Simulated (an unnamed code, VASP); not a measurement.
# Cross-check of Al2O3 (liquid Al2O3 at 2500 K) between VASP and the unnamed code

Aim: how closely do two programs agree when they are given the same cell, functional and k mesh? The cell is taken from a series of runs on this material, whose earlier steps may have relaxed, scaled, displaced or heated it; both programs get it as it stands.

Main program and level: unnamed code; plane waves, with VASP 6.6.1 beside it; PBEsol.

## Step 1: Starting point

The cell holds 155 atoms: 62 Al and 93 O. Cell: a = 12.315 Å, b = 12.315 Å, c = 12.315 Å, α = 90.0°, β = 90.0°, γ = 90.0°. As first built, before any earlier steps moved the atoms or strained the cell (in the runner's words): 155 atoms (62 Al, 93 O) placed at random at 2.81 g/cm^3, melted at 4500 K for 20 ps at fixed volume with the Morse and Coulomb pair potential with partial charges (Pedone, Malavasi, Menziani, Cormack and Segre, J. Phys. Chem. B 110, 11780 (2006)). Snapshot at the end of a hold of 20 ps at 2500 K and fixed volume. The density is a measured one.

## Step 2: VASP: single point, PBEsol

With cell and atoms fixed, the geometry can't cause a difference; cores, projectors, grids and the points listed under the comparison can.

Lines of VASP's logs that name or quote its potential files are left out.

The input, INCAR:

```
SYSTEM = Al2O3
PREC = Accurate
ENCUT = 600
EDIFF = 1E-06
NELM = 120
ISMEAR = 0
SIGMA = 0.05
LREAL = Auto
ALGO = Normal
GGA = PS
NBANDS = 480
LORBIT = 11
LWAVE = .FALSE.
LCHARG = .FALSE.
ISIF = 2
LASPH = .TRUE.
GGA_COMPAT = .FALSE.
EFERMI = MIDGAP
```

The input, POSCAR:

```
Al2O3
1.0
   12.3153000000      0.0000000000      0.0000000000
    0.0000000000     12.3153000000      0.0000000000
    0.0000000000      0.0000000000     12.3153000000
Al O
62 93
Direct
    0.6742800000      0.3777400000      0.3363400000
    0.2623100000      0.1010100000      0.0848500000
    0.6601400000      0.1125800000      0.3291900000
    0.0495900000      0.2444800000      0.5942800000
    0.8079900000      0.6632800000      0.3108800000
    0.0716700000      0.3042100000      0.2078700000
    0.0805300000      0.2793200000      0.8628300000
    0.7682900000      0.0165300000      0.5112000000
    0.3483700000      0.3618200000      0.8206900000
    0.8065200000      0.9145000000      0.2072200000
    0.1117400000      0.0536900000      0.7488400000
    0.0913600000      0.4700500000      0.6822900000
    0.7183400000      0.9778800000      0.7465900000
    0.5381900000      0.6376400000      0.3825300000
    0.3373300000      0.1290200000      0.6599900000
    0.6597700000      0.8323800000      0.0128700000
    0.4047300000      0.3413500000      0.3536300000
    0.6563900000      0.8390900000      0.3928200000
    0.2362300000      0.8862100000      0.6533600000
    0.3143700000      0.5844200000      0.9594400000
    0.2480700000      0.3428200000      0.0408200000
    0.5949700000      0.5881200000      0.1366600000
    0.4073800000      0.0880200000      0.3018600000
    0.4320900000      0.0018200000      0.9212600000
    0.8243100000      0.2952000000      0.9618500000
    0.1658500000      0.5043600000      0.3405200000
    0.1294500000      0.8027400000      0.8592700000
    0.4429700000      0.7856400000      0.0854100000
    0.9250300000      0.1774200000      0.3940600000
    0.8624900000      0.8330100000      0.5992000000
[... 119 atom lines left out ...]
    0.4830400000      0.5928400000      0.2422100000
    0.4495300000      0.3700800000      0.2148100000
    0.3872700000      0.9686600000      0.3712700000
    0.3691800000      0.5128300000      0.8402100000
    0.9396600000      0.2367300000      0.2539000000
    0.2550400000      0.5982500000      0.2509400000
```

The input, KPOINTS:

```
Automatic mesh
0
Gamma
1 1 1
0 0 0
```

PAW data sets: Al and O (PBE family, release 64).

Started as:

```console
$ export OMP_NUM_THREADS=3
$ mpirun -np 1 vasp_gam
```

Numbers of over 12 decimals in the logs are rounded to 6 here.

The program printed:

```text
[banner, memory and clock lines left out]
running    1 mpi-ranks, on    1 nodes
[...]
Offloading initialized ...    1 GPUs detected
[...]
|                                                                             |
|               ----> ADVICE to this user running VASP <----                  |
|                                                                             |
|     You enforced a specific xc type in the INCAR file but a different       |
|     [... a line on the potential file left out ...]
|     I HOPE YOU KNOW WHAT YOU ARE DOING!                                     |
|                                                                             |

 LDA part: xc-table for (Slater+PW92), standard interpolation
 POSCAR, INCAR and KPOINTS ok, starting setup
[...]
entering main loop
       N       E                     dE             d eps       ncg     rms          rms(c)
DAV:   1     0.673496499385E+04    0.67350E+04   -0.46181E+05   968   0.169E+03
DAV:   2    -0.668463726030E+03   -0.74034E+04   -0.71303E+04  1184   0.371E+02
DAV:   3    -0.131857169161E+04   -0.65011E+03   -0.64491E+03  1128   0.115E+02
DAV:   4    -0.133210093243E+04   -0.13529E+02   -0.13467E+02  1136   0.180E+01
[...]
DAV:  17    -0.117590741386E+04   -0.31252E-05   -0.95130E-05  1136   0.197E-02    0.921E-03
DAV:  18    -0.117590741521E+04   -0.13466E-05   -0.10964E-05  1048   0.635E-03    0.516E-03
DAV:  19    -0.117590741603E+04   -0.81833E-06   -0.29933E-06   896   0.348E-03
   1 F= -.11759074E+04 E0= -.11759074E+04  d E =0.000000E+00
```

OUTCAR, selected parts (step 2):

```text
  FREE ENERGIE OF THE ION-ELECTRON SYSTEM (eV)
  ---------------------------------------------------
  free  energy   TOTEN  =     -1175.9074160268 eV

  energy  without entropy=    -1175.9074160268  energy(sigma->0) =    -1175.90741603

[... 2 further parts left out ...]
[key lines of the parts left out:]
E-fermi :   4.6261
```

The run ends at a pressure of -5.30 GPa, with forces up to 0.078 eV/Å.

## Step 3: unnamed code: single point, PBEsol

The unnamed code runs on its default PAW (the set named soft_2) files.

The same cell, functional, mesh and smearing now go to the unnamed code, which takes its cutoff from its data sets.

The input, input.yaml:

```yaml
crystal:
  lattice:
    - [12.3153, 0.0, 0.0]
    - [0.0, 12.3153, 0.0]
    - [0.0, 0.0, 12.3153]
  atoms:
    - { symbol: Al, position: [0.67428, 0.37774, 0.33634] }
    - { symbol: Al, position: [0.26231, 0.10101, 0.08485] }
    - { symbol: Al, position: [0.66014, 0.11258, 0.32919] }
    - { symbol: Al, position: [0.04959, 0.24448, 0.59428] }
    - { symbol: Al, position: [0.80799, 0.66328, 0.31088] }
    - { symbol: Al, position: [0.07167, 0.30421, 0.20787] }
    - { symbol: Al, position: [0.08053, 0.27932, 0.86283] }
    - { symbol: Al, position: [0.76829, 0.01653, 0.5112] }
    - { symbol: Al, position: [0.34837, 0.36182, 0.82069] }
    - { symbol: Al, position: [0.80652, 0.9145, 0.20722] }
    - { symbol: Al, position: [0.11174, 0.05369, 0.74884] }
    - { symbol: Al, position: [0.09136, 0.47005, 0.68229] }
    - { symbol: Al, position: [0.71834, 0.97788, 0.74659] }
    - { symbol: Al, position: [0.53819, 0.63764, 0.38253] }
    - { symbol: Al, position: [0.33733, 0.12902, 0.65999] }
    - { symbol: Al, position: [0.65977, 0.83238, 0.01287] }
    - { symbol: Al, position: [0.40473, 0.34135, 0.35363] }
    - { symbol: Al, position: [0.65639, 0.83909, 0.39282] }
    - { symbol: Al, position: [0.23623, 0.88621, 0.65336] }
    - { symbol: Al, position: [0.31437, 0.58442, 0.95944] }
    - { symbol: Al, position: [0.24807, 0.34282, 0.04082] }
    - { symbol: Al, position: [0.59497, 0.58812, 0.13666] }
    - { symbol: Al, position: [0.40738, 0.08802, 0.30186] }
    - { symbol: Al, position: [0.43209, 0.00182, 0.92126] }
    - { symbol: Al, position: [0.82431, 0.2952, 0.96185] }
    - { symbol: Al, position: [0.16585, 0.50436, 0.34052] }
    - { symbol: Al, position: [0.12945, 0.80274, 0.85927] }
    - { symbol: Al, position: [0.44297, 0.78564, 0.08541] }
    - { symbol: Al, position: [0.92503, 0.17742, 0.39406] }
    - { symbol: Al, position: [0.86249, 0.83301, 0.5992] }
[... 119 atom lines left out ...]
    - { symbol: O, position: [0.48304, 0.59284, 0.24221] }
    - { symbol: O, position: [0.44953, 0.37008, 0.21481] }
    - { symbol: O, position: [0.38727, 0.96866, 0.37127] }
    - { symbol: O, position: [0.36918, 0.51283, 0.84021] }
    - { symbol: O, position: [0.93966, 0.23673, 0.2539] }
    - { symbol: O, position: [0.25504, 0.59825, 0.25094] }
kpoints:
  mp_grid: { grid: [1, 1, 1] }
hamiltonian:
  xc: pbesol
scf:
  occupations: { method: gaussian, width: 0.05 }
output:
  forces: true
  stress: true
  populations: true
  dos:
    method: { smearing: { sigma: 0.1 } }
    de: 0.1
    projected: { site_lists: { Al: [Al], O: [O] } }
  eigenvalues: true
  write_density: true
  write_potential: true
  volumetric_format: npy
```

Started as:

```console
$ dft run input.yaml --threads 4 --pin off --max-ram 8192MiB --backend cpu --events-out ev --progress --plain --runs-dir out
```

The program printed:

```text
Engine: dft, x86_64-unknown-linux-gnu
Pseudopotentials: kind: paw
Pseudopotential: Al, paw, valence charge 3, recommended cutoff 420 eV (normal), Al.paw
Pseudopotential: O, paw, valence charge 6, recommended cutoff 420 eV (normal), O.paw
Functional definition: PBEsol
  exchange = pbesol_x
  correlation = pbesol_c
Crystal: 155 atoms, lattice volume = 1867.820 Å³
Basis set: ecut = 420 eV, 36377 PW (Γ), exchange–correlation on 180×180×180 points (8 copies of the dense FFT grid, shifted against one another)
Bands: 527, of which v1, the nominal top of the filled ones, is band 372 counted from 1 (371 counted from 0)
Symmetry: 1 space group operations
Space group: P1 (ITA 1), of the structure as read, at distance tolerance 1.2e-4 Å
k-points: 1
Non-local potential: Al, projectors of the file, l = 0: 2, l = 1: 2, l = 2: 1
Non-local potential: O, projectors of the file, l = 0: 2, l = 1: 2, l = 2: 1
PAW form: soft (Blöchl's): semilocal exchange-correlation on the pseudo side does not see the compensation charge
PAW frozen core: Al, regenerated for the run's functional, and the local potential with it (the file was generated under x = pbe(κ = 0.804, μ = 0.219515), c = pbe(β = 0.066725))
PAW frozen core: O, regenerated for the run's functional, and the local potential with it (the file was generated under x = pbe(κ = 0.804, μ = 0.219515), c = pbe(β = 0.066725))
PAW one-centre angular grid: Al, 110 points (default); XC on 64 Gauss nodes
PAW one-centre angular grid: O, 110 points (default); XC on 64 Gauss nodes
Initial density: superposition of atomic densities (neutral atoms: chi_scale 0, normalization atom), corrected by the library's trained network
Initial wavefunctions: pseudopotential atomic-orbital guess
Functional: x = pbesol(κ = 0.804, μ = 0.123457), c = pbesol(β = 0.046)
SCF iter   1: F=—  HF=-84879.465896 eV  |F-HF|=—  |Δ(HF+E_count)|=         —  Δρ=1.25e-2  dr2=2.41e0  ethr=1.77e-3  ⟨swp⟩=6.0  Hψ=2354  notcnv=0  defer=66
preconditioner: auto → Resta (q_TF=auto, 2.340 Å⁻¹)  ε∞=3.5  [insulator: Δε(μ)=2.577 eV  Ē_g=14.814 eV  σ=0.050 eV  W_gap=1.00  n_scr=436 (ndim 8)  ℏωp=23.4 eV  f_vac=0.060  D(μ)=0.00/eV (n_scr^D=0)  ε∞_Penn≈3.5]
SCF iter   2: F=—  HF=-84878.776720 eV  |F-HF|=—  |Δ(HF+E_count)|=   6.89e-1  Δρ=2.20e-3  dr2=5.91e-2  ethr=3.24e-4  ⟨swp⟩=3.0  Hψ=858  notcnv=0  defer=149
SCF iter   3: F=—  HF=-84878.775042 eV  |F-HF|=—  |Δ(HF+E_count)|=   1.68e-3  Δρ=9.74e-4  dr2=2.01e-2  ethr=7.94e-6  ⟨swp⟩=2.0  Hψ=669  notcnv=0  defer=149
SCF iter   4: F=—  HF=-84878.777831 eV  |F-HF|=—  |Δ(HF+E_count)|=   2.79e-3  Δρ=7.09e-4  dr2=7.98e-3  ethr=2.71e-6  ⟨swp⟩=2.0  Hψ=669  notcnv=0  defer=149
SCF iter   5: F=—  HF=-84878.776532 eV  |F-HF|=—  |Δ(HF+E_count)|=   1.30e-3  Δρ=1.09e-4  dr2=3.05e-4  ethr=1.07e-6  ⟨swp⟩=2.0  Hψ=669  notcnv=0  defer=149
SCF iter   6: F=—  HF=-84878.776692 eV  |F-HF|=—  |Δ(HF+E_count)|=   1.60e-4  Δρ=5.94e-5  dr2=5.58e-5  ethr=4.10e-8  ⟨swp⟩=2.0  Hψ=749  notcnv=0  defer=149
SCF iter   7: F=—  HF=-84878.780424 eV  |F-HF|=—  |Δ(HF+E_count)|=   3.73e-3  Δρ=2.16e-5  dr2=7.55e-6  ethr=7.50e-9  ⟨swp⟩=2.0  Hψ=898  notcnv=0  defer=149
SCF iter   8: F=—  HF=-84878.780428 eV  |F-HF|=—  |Δ(HF+E_count)|=   4.15e-6  Δρ=5.86e-6  dr2=8.48e-7  ethr=1.01e-9  ⟨swp⟩=2.0  Hψ=749  notcnv=0  defer=149
SCF iter   9: F=—  HF=-84878.780429 eV  |F-HF|=—  |Δ(HF+E_count)|=   1.21e-6  Δρ=5.10e-6  dr2=4.09e-7  ethr=1.14e-10  ⟨swp⟩=2.0  Hψ=750  notcnv=0  defer=149
SCF iter  10: F=-84878.780429 eV  HF=-84878.780429 eV  |F-HF|=3.95e-8  |Δ(HF+E_count)|=   3.54e-8  Δρ=9.99e-7  dr2=2.69e-8  ethr=1.34e-11  ⟨swp⟩=17.0  Hψ=4546  notcnv=0
SCF 1 converged in 10 iterations: F = -84878.780429 eV  dr2 = 2.69e-8
  greatest PAW one-centre occupation: 0.863 electrons in one spin orbital (limit 2), on the O atom at site 116 (counted from 0), in its partial waves of l = 0
SCF converged after 10 iterations
Free energy (F): -84878.780429 eV
Harris-Foulkes:  -84878.780429 eV  (|F-HF|=3.95e-8)
Internal energy: -84878.780429 eV  (E = F + TS)
E sigma→0 (E₀):  -84878.780429 eV
Fermi energy:    5.751191 eV
--- Per-component energies (eV) ---
  E_band       = -1900.316534
  E_kinetic    = 17986.116584
  E_local      = -43400.380357  (includes V_loc(G=0)·N_el)
  E_nonlocal   = 5084.436307
  E_hartree    = 16303.819336
  E_xc         = -9276.450100
  E_vxc        = -10578.658971  (∫ρ·V_xc dr)
  E_paw        = -42411.116337  (= ΣΔE_a)
  E_vpaw       = -3599.701694  (= ΣTr[D̂ρ^β])
  E_aug_tail   = 0.232320  (compensation charges beyond the density's cutoff)
  E_ewald      = -29169.906577
  E_core_change = 4.468395  (= ΣΔE_core)
  E_smearing   = -0.000000  (= −TS)
  E_closure    = 0.000000  (closes the sum)
  Σ components = -84878.780429   (vs F -84878.780429, Δ=0.00e0)
--- Forces (eV/Å), atoms counted from 1 ---
  atom   1  Al     0.01063592     0.00126451    -0.00808465
[...]
-0.293706      -0.188243      -4.768920
  P = ⅓ Tr σ = -5.2502 GPa (-52.502 kbar)
--- Band table (eV) ---
  k-point 0: bands = [... 368 lower, 4.1333, 4.1940, 4.2538, 4.4101, 7.0923, 8.4274, 8.5384, 8.6972, ... 151 higher]
--- Löwdin populations: 155 sites ---
  site symbol       q [e]
     0     Al      1.6812
     1     Al      1.6717
     2     Al      1.6852
     3     Al      1.7007
     4     Al      1.6459
     5     Al      1.6629
     6     Al      1.6449
     7     Al      1.6840
     8     Al      1.6395
     9     Al      1.6775
    10     Al      1.6707
    11     Al      1.6642
    12     Al      1.6534
    13     Al      1.6997
    14     Al      1.6266
    15     Al      1.6746
    16     Al      1.7036
    17     Al      1.6686
    18     Al      1.6844
    19     Al      1.6311
    20     Al      1.6782
    21     Al      1.7198
    22     Al      1.6548
    23     Al      1.6709
[...]
147      O      6.8230
   148      O      6.8128
   149      O      6.7811
   150      O      6.8152
   151      O      6.8388
   152      O      6.8003
   153      O      6.7973
   154      O      6.8089
  spilling = 0.008740 (of n_electrons = 744.000000)
```

Wall time 32 s (4 threads of Intel Xeon Platinum 8488C (Sapphire Rapids), shared host); peak memory 2.8 GiB.

Reading the cycles: dr2 is the Hartree energy of the density residual (eV), the measure of convergence; HF is the Harris–Foulkes estimate of the energy, which meets the free energy F at convergence.

## Step 4: Side by side

Known differences besides the potentials themselves: the cutoff is 420 eV in the unnamed code and 600 eV in VASP (PREC = Accurate, projectors in real space); the unnamed code makes its cores anew for this functional, VASP keeps those of its PBE data sets. Total energies have different zeros and are not compared.

Compared:

```
              quantity  unnamed  VASP  difference
        pressure (GPa)   -5.25  -5.30       +0.05
gap on the k mesh (eV)   2.682  2.676      +0.007
```

The largest component of a force difference here is 60 meV/Å. A gap on the mesh is an upper bound, since the band edges may lie between its points.

## Step 5: What came out

- r.m.s. force difference (single point, PBEsol): 17 meV/Å

The r.m.s. force difference is 17 meV/Å (single point, PBEsol), beyond the 12 meV/Å picked in this series as the mark of a large difference. What causes the difference of the single point, PBEsol pair stays open here. How closely two codes agree says nothing of how well the functional describes the real material.

[Lines on the potential files, build, host, timing and source positions are cut from VASP's logs without a mark.]

[Logs are printed without paths, hosts, clocks, repeated set-up lines and the standing remarks that a program may print on its own settings, such as how far it seeks lower states.]

[Hosts, paths, dates, database ids (printed as entryN), source tags and the programs' standing remarks are cut or masked in the printed files.]

[VASP runs that did not converge can be left out without a line of their own.]
